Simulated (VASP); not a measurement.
# GdCu (Pm-3m) in VASP: single point with LDA

Aim: the single point of GdCu with LDA.

Everything below comes from runs of VASP 6.6.1. Logs are shortened: lines on timing, memory, paths and dates and some standing lists are left out, and cuts for length are marked.

## Step 1: The cell of the first run

The structure is cubic, space group Pm-3m (No. 221). Conventional cell: a = 3.502 Å, b = 3.502 Å, c = 3.502 Å, α = 90.00°, β = 90.00°, γ = 90.00°. Within 4.0 Å of Gd (site symmetry m-3m) lie 8 Cu at 3.03 Å and 6 Gd at 3.50 Å. Cu (site symmetry m-3m) has 8 Gd at 3.03 Å and 6 Cu at 3.50 Å within 4.0 Å.

## Step 2: Single point, LDA, collinear spin, ferromagnetic start

INCAR

```
SYSTEM = GdCu
PREC = Accurate
ENCUT = 520
EDIFF = 1E-6
ISMEAR = -1
SIGMA = 0.05
LREAL = .False.
LASPH = .True.
NELM = 150
ALGO = Normal
ISIF = 2
LWAVE = .False.
LCHARG = .True.
ISPIN = 2
MAGMOM = 7 0
LORBIT = 11
LMAXMIX = 6
GGA = CA
LELF = .True.
LVHAR = .True.
NBANDS = 26
```

KPOINTS

```
Automatic mesh
0
Gamma
  12 12 12
  0 0 0
```

POSCAR

```
GdCu
1.0
    3.5020000000      0.0000000000      0.0000000000
    0.0000000000      3.5020000000      0.0000000000
    0.0000000000      0.0000000000      3.5020000000
Gd Cu
1 1
Direct
    0.5000000000      0.5000000000      0.5000000000
    0.0000000000      0.0000000000      0.0000000000
```

Potentials or basis: VASP PAW PBE potentials, release 64 (Gd, Cu).

Launch:

```bash
$ cat potpaw_PBE.64/Gd/POTCAR potpaw_PBE.64/Cu/POTCAR > POTCAR
$ mpirun -np 1 vasp_std > vasp.out
```

OUTCAR:

```text
SYSTEM = GdCu
   PREC = Accurate
   ENCUT = 520
   EDIFF = 1E-6
   ISMEAR = -1
   LREAL = .False.
   LASPH = .True.
   NELM = 150
   ISIF = 2
   ISPIN = 2
   LORBIT = 11
   GGA = CA

 ion  position               nearest neighbor table
   1  0.500  0.500  0.500-   2 3.03   2 3.03   2 3.03   2 3.03   2 3.03   2 3.03   2 3.03   2 3.03

   2  0.000  0.000  0.000-   1 3.03   1 3.03   1 3.03   1 3.03   1 3.03   1 3.03   1 3.03   1 3.03

  LATTYP: Found a simple cubic cell.
 ALAT       =     3.5020000000

  Lattice vectors:

 A1 = (   3.5020000000,   0.0000000000,   0.0000000000)
 A2 = (   0.0000000000,   3.5020000000,   0.0000000000)
 A3 = (   0.0000000000,   0.0000000000,   3.5020000000)

Analysis of symmetry for initial positions (statically):
=====================================================================
 Subroutine PRICEL returns:
 Original cell was already a primitive cell.

 Routine SETGRP: Setting up the symmetry group for a
 simple cubic supercell.

 Subroutine GETGRP returns: Found 48 space group operations
 (whereof 48 operations were pure point group operations)
 out of a pool of 48 trial point group operations.

The static configuration has the point symmetry O_h .

Analysis of symmetry for dynamics (positions and initial velocities):
=====================================================================
 Subroutine PRICEL returns:
 Original cell was already a primitive cell.

 Routine SETGRP: Setting up the symmetry group for a
 simple cubic supercell.

 Subroutine GETGRP returns: Found 48 space group operations
 (whereof 48 operations were pure point group operations)
 out of a pool of 48 trial point group operations.

The dynamic configuration has the point symmetry O_h .

Analysis of structural, dynamic, and magnetic symmetry:
=====================================================================
 Subroutine PRICEL returns:
 Original cell was already a primitive cell.

 Routine SETGRP: Setting up the symmetry group for a
 simple cubic supercell.

 Subroutine GETGRP returns: Found 48 space group operations
 (whereof 48 operations were pure point group operations)
 out of a pool of 48 trial point group operations.

The overall configuration has the point symmetry O_h .

 Subroutine INISYM returns: Found 48 space group operations
 (whereof 48 operations are pure point group operations),
 and found     1 'primitive' translations

----------------------------------------------------------------------------------------

                                     Primitive cell

  volume of cell :      42.9485

  direct lattice vectors                    reciprocal lattice vectors
     3.502000000  0.000000000  0.000000000     0.285551114  0.000000000  0.000000000
     0.000000000  3.502000000  0.000000000     0.000000000  0.285551114  0.000000000
     0.000000000  0.000000000  3.502000000     0.000000000  0.000000000  0.285551114

  length of vectors
     3.502000000  3.502000000  3.502000000     0.285551114  0.285551114  0.285551114

  position of ions in fractional coordinates (direct lattice)
     0.500000000  0.500000000  0.500000000
     0.000000000  0.000000000  0.000000000

  ion indices of the primitive-cell ions
   primitive index   ion index
                 1           1
                 2           2

----------------------------------------------------------------------------------------

 KPOINTS: Automatic mesh

Automatic generation of k-mesh.
 Grid dimensions read from file:
 generate k-points for:   12   12   12

 Generating k-lattice:

  Cartesian coordinates                     Fractional coordinates (reciprocal lattice)
     0.023795926  0.000000000  0.000000000     0.083333333  0.000000000  0.000000000
     0.000000000  0.023795926  0.000000000     0.000000000  0.083333333  0.000000000
     0.000000000  0.000000000  0.023795926     0.000000000  0.000000000  0.083333333

  Length of vectors
     0.023795926  0.023795926  0.023795926

  Shift w.r.t. Gamma in fractional coordinates (k-lattice)
     0.000000000  0.000000000  0.000000000

 Subroutine IBZKPT returns following result:
 ===========================================

 Found     84 irreducible k-points:

 Following reciprocal coordinates:
            Coordinates               Weight
  0.000000  0.000000  0.000000      1.000000
  0.083333  0.000000  0.000000      6.000000
  0.166667  0.000000  0.000000      6.000000
  0.250000  0.000000  0.000000      6.000000
  0.333333  0.000000  0.000000      6.000000
  0.416667  0.000000  0.000000      6.000000
[... 16 lines left out ...]
  0.333333  0.333333  0.000000     12.000000
  0.416667  0.333333  0.000000     24.000000
 [... further k-points ...]
   k-points           NKPTS =     84   k-points in BZ     NKDIM =     84   number of bands    NBANDS=     26
   number of dos      NEDOS =    301   number of ions     NIONS =      2
   total plane-waves  NPLWV =  21952
   dimension x,y,z NGX =    28 NGY =   28 NGZ =   28
   dimension x,y,z NGXF=    56 NGYF=   56 NGZF=   56
   ions per type =               1   1
   NGX,Y,Z   is equivalent  to a cutoff of  13.29, 13.29, 13.29 a.u.
   NGXF,Y,Z  is equivalent  to a cutoff of  26.58, 26.58, 26.58 a.u.
 SYSTEM =  GdCu
   PREC   = accura    normal or accurate (medium, high low for compatibility)
   ISTART =      0    job   : 0-new  1-cont  2-samecut
   ICHARG =      2    charge: 1-file 2-atom 10-const
   ISPIN  =      2    spin polarized calculation?
   LNONCOLLINEAR =      F non collinear calculations
   LSORBIT =      F    spin-orbit coupling
   LASPH  =      T    aspherical Exc in radial PAW
   ENCUT  =  520.0 eV  38.22 Ry    6.18 a.u.   6.51  6.51  6.51*2*pi/ulx,y,z
   NELM   =    150;   NELMIN=  2; NELMDL= -5     # of ELM steps
   EDIFF  = 0.1E-05   stopping-criterion for ELM
   LREAL  =      F    real-space projection
   EDIFFG = 0.1E-04   stopping-criterion for IOM
   NSW    =      0    number of steps for IOM
   IBRION =     -1    ionic relax: 0-MD 1-quasi-New 2-CG
   NFREE  =      0    steps in history (QN), initial steepest desc. (CG)
   ISIF   =      2    stress and relaxation
   ISYM   =      2    0-nonsym 1-usesym 2-fastsym
   POTIM  = 0.5000    time-step for ionic-motion
   TEBEG  =    0.0;   TEEND  =   0.0 temperature during run
   PSTRESS=    0.0 pullay stress
   NELECT =      29.0000    total number of electrons
   NUPDOWN=      -1.0000    fix difference up-down
   EMIN   =  10.00;   EMAX   =-10.00  energy-range for DOS
   EFERMI =   0.00;   METHOD = LEGACY
   ISMEAR =    -1;   SIGMA  =   0.05  broadening in eV -4-tet -1-fermi 0-gaus
   EFERMI_NEDOS =   21; number of points for ismear=-14 and -15
   IALGO  =     38    algorithm
   IMIX   =      4    mixing-type and parameters
     AMIX     =   0.40;   BMIX     =  1.00
     AMIX_MAG =   1.60;   BMIX_MAG =  1.00
  volume/ion in A,a.u.               =      21.47       144.92
  Fermi-wavevector in a.u.,A,eV,Ry     =   1.436232  2.714085 28.065597  2.062763
  Thomas-Fermi vector in A             =   2.555443
   LORBIT       =     11    0 simple, 1 ext, 2 COOP (PROOUT), +10 PAW based schemes
   GGA     = CA    functional components
   LHFCALC =     F    Hartree Fock is set to
   AEXX    =    0.0000 exact exchange contribution
   IVDW    =     0    specifies the selected vdW correction
   LEPSILON=     F    determine dielectric tensor
   LRPA    =     F    only Hartree local field effects (RPA)
 spin polarized calculation
  energy-cutoff  :      520.00
  volume of cell :       42.95
 maximum number of plane-waves:      1189
 NGX is ok and might be reduce to    28
   NGX = 13   NGY = 13   NGZ = 13

 number of electron      29.0000012 magnetization       7.0408181

 Free energy of the ion-electron system (eV)
  ---------------------------------------------------
  ext. energy  EPLUGINS =         0.00000000
  ---------------------------------------------------
  free energy    TOTEN  =       -16.71670286 eV

  energy without entropy =      -16.70155849  energy(sigma->0) =      -16.70913067

 E-fermi :   4.1256     XC(G=0): -11.2901

 val. band max:        4.1256041155   @ k =   0.2500   0.2500   0.0000
 cond. band min:       4.1274076051   @ k =   0.2500   0.0833   0.0000
 fundamental gap:      0.0018034895
 Fermi energy:         4.1256050895

 spin component 1

 k-point     1 :       0.0000    0.0000    0.0000
  band No.  band energies     occupation
      1     -40.5450      1.00000
      2     -17.9099      1.00000
      3     -17.9099      1.00000
      4     -17.9099      1.00000
      5      -2.3297      1.00000
      6      -0.1689      1.00000
[... 18 lines left out ...]
     25      10.3697      0.00000
     26      15.1511      0.00000
[... 644 lines left out ...]
      4     -17.8289      1.00000
      5      -0.2562      1.00000
      6      -0.2406      1.00000
[... 18 lines left out ...]
     25      13.4144      0.00000
     26      14.1558      0.00000

 [... further k-points ...]

 spin component 2

 k-point     1 :       0.0000    0.0000    0.0000
  band No.  band energies     occupation
      1     -37.7221      1.00000
      2     -15.8069      1.00000
      3     -15.8069      1.00000
      4     -15.8069      1.00000
      5      -2.0603      1.00000
      6       0.5651      1.00000
[... 18 lines left out ...]
     25      10.8040      0.00000
     26      15.6715      0.00000
[... 644 lines left out ...]
      4     -15.7051      1.00000
      5       0.2623      1.00000
      6       0.6843      1.00000
[... 18 lines left out ...]
     25      14.1277      0.00000
     26      14.5023      0.00000

 [... further k-points ...]
[... 5 lines left out ...]
  --------------------------------------------------------------------------------------
  -------------------------------------------------------------------------------------
  Total       -1.5344854     -1.5344854     -1.5344854      0.0000000      0.0000000     -0.0000000
  in kB      -57.2433340    -57.2433340    -57.2433340      0.0000000      0.0000000     -0.0000000
  external PRESSURE =     -57.2433340 kB  Pullay stress =       0.0000000 kB

 VOLUME and BASIS-vectors are now :
 -----------------------------------------------------------------------------
  energy-cutoff  :      520.00
  volume of cell :       42.95
      direct lattice vectors                 reciprocal lattice vectors
     3.502000000  0.000000000  0.000000000     0.285551114  0.000000000  0.000000000
     0.000000000  3.502000000  0.000000000     0.000000000  0.285551114  0.000000000
     0.000000000  0.000000000  3.502000000     0.000000000  0.000000000  0.285551114

 POSITION                                       TOTAL-FORCE (eV/Angst)
 -----------------------------------------------------------------------------------
      1.75100      1.75100      1.75100         0.000000      0.000000      0.000000
      0.00000      0.00000      0.00000         0.000000      0.000000      0.000000
 -----------------------------------------------------------------------------------
    total drift:                                0.000000      0.000000      0.000000

  FREE ENERGIE OF THE ION-ELECTRON SYSTEM (eV)
  ---------------------------------------------------
  free  energy   TOTEN  =       -16.7167028639 eV

  energy  without entropy=      -16.7015584857  energy(sigma->0) =      -16.70913067

 total charge

# of ion       s       p       d       f       tot
--------------------------------------------------
    1        2.060   5.558   0.520   7.055  15.194
    2        0.555   0.274   9.131   0.000   9.960
--------------------------------------------------
tot          2.615   5.832   9.651   7.055  25.154

 magnetization (x)

# of ion       s       p       d       f       tot
--------------------------------------------------
    1        0.005  -0.052   0.084   6.730   6.767
    2       -0.012   0.009   0.006   0.000   0.004
--------------------------------------------------
tot         -0.007  -0.043   0.090   6.730   6.771
```

Run time: 6.7 min. Hardware: 1 thread of Intel Xeon Platinum 8259CL at 2.50GHz (Skylake/Cascade Lake), shared host; peak memory 0.28 GiB.

What came out:

* Free energy: -16.7167 eV
* Pressure: -5.7 GPa
* Net moment: 7.04 μB per cell
* Site moments: Gd +6.77; Cu +0.00 μB
* Valence electrons inside the program's atomic spheres: Gd 15.19; Cu 9.96

Caveat: the cell stands under tension; the PAW data sets were made with another functional, which shifts forces and pressure a little; spin-orbit coupling is left out, which moves the levels of the heavy elements; semilocal functionals describe open f shells poorly, which spoils levels, moments and volumes.
